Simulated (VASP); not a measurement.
# ZrPbO3 (Pm-3m) in VASP: single point with PBEsol

Aim: the single point of ZrPbO3 with PBEsol.

Everything below comes from runs of VASP 6.6.1. Logs are shortened: lines on timing, memory, paths and dates and some standing lists are left out, and cuts for length are marked.

### Step 1. The cell of the first run

Symmetry: Pm-3m, No. 221, cubic system. The conventional cell has a = 4.141 Å, b = 4.141 Å, c = 4.141 Å, α = 90.00°, β = 90.00°, γ = 90.00°. Within 2.7 Å of Zr (site symmetry m-3m) lie 6 O at 2.07 Å. Pb (site symmetry m-3m) has 12 O at 2.93 Å and 8 Zr at 3.59 Å within 3.9 Å. Within 2.7 Å of O (site symmetry 4/mmm) lie 2 Zr at 2.07 Å.

### Step 2. Single point, PBEsol

The input, INCAR:

```
SYSTEM = ZrPbO3
ALGO     = Normal         ! electronic algorithm
EDIFF    = 1E-6           ! SCF threshold, eV
ENCUT    = 600            ! plane-wave cutoff, eV
GGA      = PS             ! functional
GGA_COMPAT= .False.      
ISIF     = 2              ! what is computed and relaxed
ISMEAR   = 0              ! smearing method
LASPH    = .True.         ! aspherical terms in the spheres
LCHARG   = .False.        ! write CHGCAR
LREAL    = .False.        ! projectors in reciprocal space
LWAVE    = .False.        ! write WAVECAR
NBANDS   = 30             ! bands
NELM     = 120            ! most SCF steps
PREC     = Accurate       ! precision mode
SIGMA    = 0.02           ! smearing width, eV
```

The input, KPOINTS:

```
k-points
0
Gamma
  6 6 6
  0 0 0
```

The input, POSCAR:

```
ZrPbO3
1.0
    4.1411716773      0.0000000000      0.0000000000
    0.0000000000      4.1411716773      0.0000000000
    0.0000000000      0.0000000000      4.1411716773
Zr Pb O
1 1 3
Direct
    0.0000000000      0.0000000000      0.0000000000
    0.5000000000      0.5000000000      0.5000000000
    0.5000000000      0.0000000000      0.0000000000
    0.0000000000      0.0000000000      0.5000000000
    0.0000000000      0.5000000000      0.0000000000
```

Potentials or basis: VASP PAW PBE potentials, release 64 (Zr_sv, Pb_d, O).

Started as:

```
$ cat potpaw_PBE.64/Zr_sv/POTCAR potpaw_PBE.64/Pb_d/POTCAR potpaw_PBE.64/O/POTCAR > POTCAR
$ mpirun -np 1 vasp_std > vasp.out
```

OUTCAR:

```text
SYSTEM = ZrPbO3
   EDIFF = 1E-6
   ENCUT = 600
   GGA = PS
   ISIF = 2
   ISMEAR = 0
   LASPH = .True.
   LREAL = .False.
   NELM = 120
   PREC = Accurate

 ion  position               nearest neighbor table
   1  0.000  0.000  0.000-   3 2.07   4 2.07   5 2.07   4 2.07   5 2.07   3 2.07   2 3.59   2 3.59
                             2 3.59   2 3.59   2 3.59   2 3.59   2 3.59   2 3.59
   2  0.500  0.500  0.500-   3 2.93   4 2.93   5 2.93   3 2.93   5 2.93   3 2.93   4 2.93   3 2.93
                             4 2.93   5 2.93   5 2.93   4 2.93   1 3.59   1 3.59   1 3.59   1 3.59
   3  0.500  0.000  0.000-   1 2.07   1 2.07   2 2.93   2 2.93   2 2.93   2 2.93
   4  0.000  0.000  0.500-   1 2.07   1 2.07   2 2.93   2 2.93   2 2.93   2 2.93
   5  0.000  0.500  0.000-   1 2.07   1 2.07   2 2.93   2 2.93   2 2.93   2 2.93

  LATTYP: Found a simple cubic cell.
 ALAT       =     4.1411716773

  Lattice vectors:

 A1 = (   4.1411716773,   0.0000000000,   0.0000000000)
 A2 = (   0.0000000000,   4.1411716773,   0.0000000000)
 A3 = (   0.0000000000,   0.0000000000,   4.1411716773)

Analysis of symmetry for initial positions (statically):
=====================================================================
 Subroutine PRICEL returns:
 Original cell was already a primitive cell.

 Routine SETGRP: Setting up the symmetry group for a
 simple cubic supercell.

 Subroutine GETGRP returns: Found 48 space group operations
 (whereof 48 operations were pure point group operations)
 out of a pool of 48 trial point group operations.

The static configuration has the point symmetry O_h .

Analysis of symmetry for dynamics (positions and initial velocities):
=====================================================================
 Subroutine PRICEL returns:
 Original cell was already a primitive cell.

 Routine SETGRP: Setting up the symmetry group for a
 simple cubic supercell.

 Subroutine GETGRP returns: Found 48 space group operations
 (whereof 48 operations were pure point group operations)
 out of a pool of 48 trial point group operations.

The dynamic configuration has the point symmetry O_h .

 Subroutine INISYM returns: Found 48 space group operations
 (whereof 48 operations are pure point group operations),
 and found     1 'primitive' translations

----------------------------------------------------------------------------------------

                                     Primitive cell

  volume of cell :      71.0182

  direct lattice vectors                    reciprocal lattice vectors
     4.141171677  0.000000000  0.000000000     0.241477552  0.000000000  0.000000000
     0.000000000  4.141171677  0.000000000     0.000000000  0.241477552  0.000000000
     0.000000000  0.000000000  4.141171677     0.000000000  0.000000000  0.241477552

  length of vectors
     4.141171677  4.141171677  4.141171677     0.241477552  0.241477552  0.241477552

  position of ions in fractional coordinates (direct lattice)
     0.000000000  0.000000000  0.000000000
     0.500000000  0.500000000  0.500000000
     0.500000000  0.000000000  0.000000000
     0.000000000  0.000000000  0.500000000
     0.000000000  0.500000000  0.000000000

  ion indices of the primitive-cell ions
   primitive index   ion index
                 1           1
                 2           2
                 3           3
                 4           4
                 5           5

----------------------------------------------------------------------------------------

 KPOINTS: k-points

Automatic generation of k-mesh.
 Grid dimensions read from file:
 generate k-points for:    6    6    6

 Generating k-lattice:

  Cartesian coordinates                     Fractional coordinates (reciprocal lattice)
     0.040246259  0.000000000  0.000000000     0.166666667  0.000000000  0.000000000
     0.000000000  0.040246259  0.000000000     0.000000000  0.166666667  0.000000000
     0.000000000  0.000000000  0.040246259     0.000000000  0.000000000  0.166666667

  Length of vectors
     0.040246259  0.040246259  0.040246259

  Shift w.r.t. Gamma in fractional coordinates (k-lattice)
     0.000000000  0.000000000  0.000000000

 Subroutine IBZKPT returns following result:
 ===========================================

 Found     20 irreducible k-points:

 Following reciprocal coordinates:
            Coordinates               Weight
  0.000000  0.000000  0.000000      1.000000
  0.166667  0.000000  0.000000      6.000000
  0.333333  0.000000  0.000000      6.000000
  0.500000  0.000000  0.000000      3.000000
  0.166667  0.166667  0.000000     12.000000
  0.333333  0.166667  0.000000     24.000000
[... 12 lines left out ...]
  0.500000  0.500000  0.333333      6.000000
  0.500000  0.500000  0.500000      1.000000
   k-points           NKPTS =     20   k-points in BZ     NKDIM =     20   number of bands    NBANDS=     30
   number of dos      NEDOS =    301   number of ions     NIONS =      5
   total plane-waves  NPLWV =  46656
   dimension x,y,z NGX =    36 NGY =   36 NGZ =   36
   dimension x,y,z NGXF=    72 NGYF=   72 NGZF=   72
   ions per type =               1   1   3
   NGX,Y,Z   is equivalent  to a cutoff of  14.45, 14.45, 14.45 a.u.
   NGXF,Y,Z  is equivalent  to a cutoff of  28.90, 28.90, 28.90 a.u.
 SYSTEM =  ZrPbO3
   PREC   = accura    normal or accurate (medium, high low for compatibility)
   ISTART =      0    job   : 0-new  1-cont  2-samecut
   ICHARG =      2    charge: 1-file 2-atom 10-const
   ISPIN  =      1    spin polarized calculation?
   LNONCOLLINEAR =      F non collinear calculations
   LSORBIT =      F    spin-orbit coupling
   LASPH  =      T    aspherical Exc in radial PAW
   ENCUT  =  600.0 eV  44.10 Ry    6.64 a.u.   8.27  8.27  8.27*2*pi/ulx,y,z
   NELM   =    120;   NELMIN=  2; NELMDL= -5     # of ELM steps
   EDIFF  = 0.1E-05   stopping-criterion for ELM
   LREAL  =      F    real-space projection
   EDIFFG = 0.1E-04   stopping-criterion for IOM
   NSW    =      0    number of steps for IOM
   IBRION =     -1    ionic relax: 0-MD 1-quasi-New 2-CG
   NFREE  =      0    steps in history (QN), initial steepest desc. (CG)
   ISIF   =      2    stress and relaxation
   ISYM   =      2    0-nonsym 1-usesym 2-fastsym
   POTIM  = 0.5000    time-step for ionic-motion
   TEBEG  =    0.0;   TEEND  =   0.0 temperature during run
   PSTRESS=    0.0 pullay stress
   NELECT =      44.0000    total number of electrons
   NUPDOWN=      -1.0000    fix difference up-down
   EMIN   =  10.00;   EMAX   =-10.00  energy-range for DOS
   EFERMI =   0.00;   METHOD = LEGACY
   ISMEAR =     0;   SIGMA  =   0.02  broadening in eV -4-tet -1-fermi 0-gaus
   EFERMI_NEDOS =   21; number of points for ismear=-14 and -15
   IALGO  =     38    algorithm
   IMIX   =      4    mixing-type and parameters
     AMIX     =   0.40;   BMIX     =  1.00
     AMIX_MAG =   1.60;   BMIX_MAG =  1.00
  volume/ion in A,a.u.               =      14.20        95.85
  Fermi-wavevector in a.u.,A,eV,Ry     =   1.395626  2.637351 26.501059  1.947773
  Thomas-Fermi vector in A             =   2.519060
   LORBIT       =      0    0 simple, 1 ext, 2 COOP (PROOUT), +10 PAW based schemes
   GGA     = PS    functional components
   LHFCALC =     F    Hartree Fock is set to
   AEXX    =    0.0000 exact exchange contribution
   IVDW    =     0    specifies the selected vdW correction
   LEPSILON=     F    determine dielectric tensor
   LRPA    =     F    only Hartree local field effects (RPA)
 non-spin polarized calculation
 Gauss-broadening in eV      SIGMA  =   0.02
  energy-cutoff  :      600.00
  volume of cell :       71.02
 maximum number of plane-waves:      2401
 NGX is ok and might be reduce to    36
   NGX = 17   NGY = 17   NGZ = 17

 number of electron      43.9999992 magnetization

 Free energy of the ion-electron system (eV)
  ---------------------------------------------------
  ext. energy  EPLUGINS =         0.00000000
  ---------------------------------------------------
  free energy    TOTEN  =       -41.10138548 eV

  energy without entropy =      -41.10138548  energy(sigma->0) =      -41.10138548

 E-fermi :   5.6184     XC(G=0): -11.2801

 val. band max:        5.4034662558   @ k =   0.5000   0.5000   0.0000
 cond. band min:       7.7335413606   @ k =   0.5000   0.0000   0.0000
 fundamental gap:      2.3300751048
 Fermi energy:         5.6183529109

 k-point     1 :       0.0000    0.0000    0.0000
  band No.  band energies     occupation
      1     -41.3395      2.00000
      2     -19.5829      2.00000
      3     -19.5829      2.00000
      4     -19.5829      2.00000
      5     -11.3340      2.00000
      6     -10.9181      2.00000
[... 22 lines left out ...]
     29      13.0624      0.00000
     30      13.0624      0.00000

 k-point     2 :       0.1667    0.0000    0.0000
  band No.  band energies     occupation
      1     -41.3385      2.00000
      2     -19.6619      2.00000
      3     -19.5812      2.00000
      4     -19.5812      2.00000
      5     -11.2228      2.00000
      6     -10.8779      2.00000
[... 22 lines left out ...]
     29      13.1081      0.00000
     30      13.9814      0.00000

 k-point     3 :       0.3333    0.0000    0.0000
  band No.  band energies     occupation
      1     -41.3364      2.00000
      2     -19.8116      2.00000
      3     -19.5776      2.00000
      4     -19.5776      2.00000
      5     -11.0908      2.00000
      6     -10.7795      2.00000
[... 22 lines left out ...]
     29      13.1721      0.00000
     30      15.2846      0.00000

 k-point     4 :       0.5000    0.0000    0.0000
  band No.  band energies     occupation
      1     -41.3354      2.00000
      2     -19.8829      2.00000
      3     -19.5758      2.00000
      4     -19.5758      2.00000
      5     -11.0413      2.00000
      6     -10.7134      2.00000
[... 22 lines left out ...]
     29      13.1952      0.00000
     30      15.7499      0.00000

 k-point     5 :       0.1667    0.1667    0.0000
  band No.  band energies     occupation
      1     -41.3375      2.00000
      2     -19.6611      2.00000
      3     -19.6585      2.00000
      4     -19.5793      2.00000
      5     -11.1122      2.00000
      6     -10.7550      2.00000
[... 22 lines left out ...]
     29      13.5549      0.00000
     30      14.4525      0.00000
[... 394 lines left out ...]
     29      16.6916      0.00000
     30      16.6916      0.00000

 k-point    18 :       0.5000    0.3333    0.3333
  band No.  band energies     occupation
      1     -41.3293      2.00000
      2     -19.8675      2.00000
      3     -19.7955      2.00000
      4     -19.7945      2.00000
      5     -10.5474      2.00000
      6     -10.4957      2.00000
[... 22 lines left out ...]
     29      16.2580      0.00000
     30      17.2093      0.00000

 k-point    19 :       0.5000    0.5000    0.3333
  band No.  band energies     occupation
      1     -41.3282      2.00000
      2     -19.8652      2.00000
      3     -19.8652      2.00000
      4     -19.7930      2.00000
      5     -10.5736      2.00000
      6     -10.4278      2.00000
[... 22 lines left out ...]
     29      15.9422      0.00000
     30      16.9505      0.00000

 k-point    20 :       0.5000    0.5000    0.5000
  band No.  band energies     occupation
      1     -41.3272      2.00000
      2     -19.8632      2.00000
      3     -19.8632      2.00000
      4     -19.8632      2.00000
      5     -10.4714      2.00000
      6     -10.4714      2.00000
[... 22 lines left out ...]
     29      15.8905      0.00000
     30      15.8905      0.00000

------------------------ aborting loop because EDIFF is reached ----------------------------------------

  FORCE on cell =-STRESS in cart. coord.  units (eV):
  Direction    XX          YY          ZZ          XY          YZ          ZX
  --------------------------------------------------------------------------------------
  -------------------------------------------------------------------------------------
  Total        0.0505977      0.0505977      0.0505977      0.0000000      0.0000000      0.0000000
  in kB        1.1414890      1.1414890      1.1414890      0.0000000      0.0000000      0.0000000
  external PRESSURE =       1.1414890 kB  Pullay stress =       0.0000000 kB

 VOLUME and BASIS-vectors are now :
 -----------------------------------------------------------------------------
  energy-cutoff  :      600.00
  volume of cell :       71.02
      direct lattice vectors                 reciprocal lattice vectors
     4.141171677  0.000000000  0.000000000     0.241477552  0.000000000  0.000000000
     0.000000000  4.141171677  0.000000000     0.000000000  0.241477552  0.000000000
     0.000000000  0.000000000  4.141171677     0.000000000  0.000000000  0.241477552

 POSITION                                       TOTAL-FORCE (eV/Angst)
 -----------------------------------------------------------------------------------
      0.00000      0.00000      0.00000         0.000000      0.000000      0.000000
      2.07059      2.07059      2.07059         0.000000      0.000000      0.000000
      2.07059      0.00000      0.00000         0.000000      0.000000      0.000000
      0.00000      0.00000      2.07059         0.000000      0.000000      0.000000
      0.00000      2.07059      0.00000         0.000000      0.000000      0.000000
 -----------------------------------------------------------------------------------
    total drift:                                0.000000      0.000000     -0.000000

  FREE ENERGIE OF THE ION-ELECTRON SYSTEM (eV)
  ---------------------------------------------------
  free  energy   TOTEN  =       -41.1013854760 eV

  energy  without entropy=      -41.1013854760  energy(sigma->0) =      -41.10138548
```

Wall time 40 s (1 thread of AMD EPYC 7R13 (Zen 3), shared host); peak memory 0.2 GiB.

Results:

```yaml
Free_energy: -41.1014 eV
Pressure: 0.1 GPa
Band_gap_on_the_k_mesh: 2.33 eV (least direct gap 2.36 eV)
```

Caveat: the PAW data sets were made with another functional, which shifts forces and pressure a little; spin-orbit coupling is left out, which moves the levels of the heavy elements. A k mesh can miss the band edges.
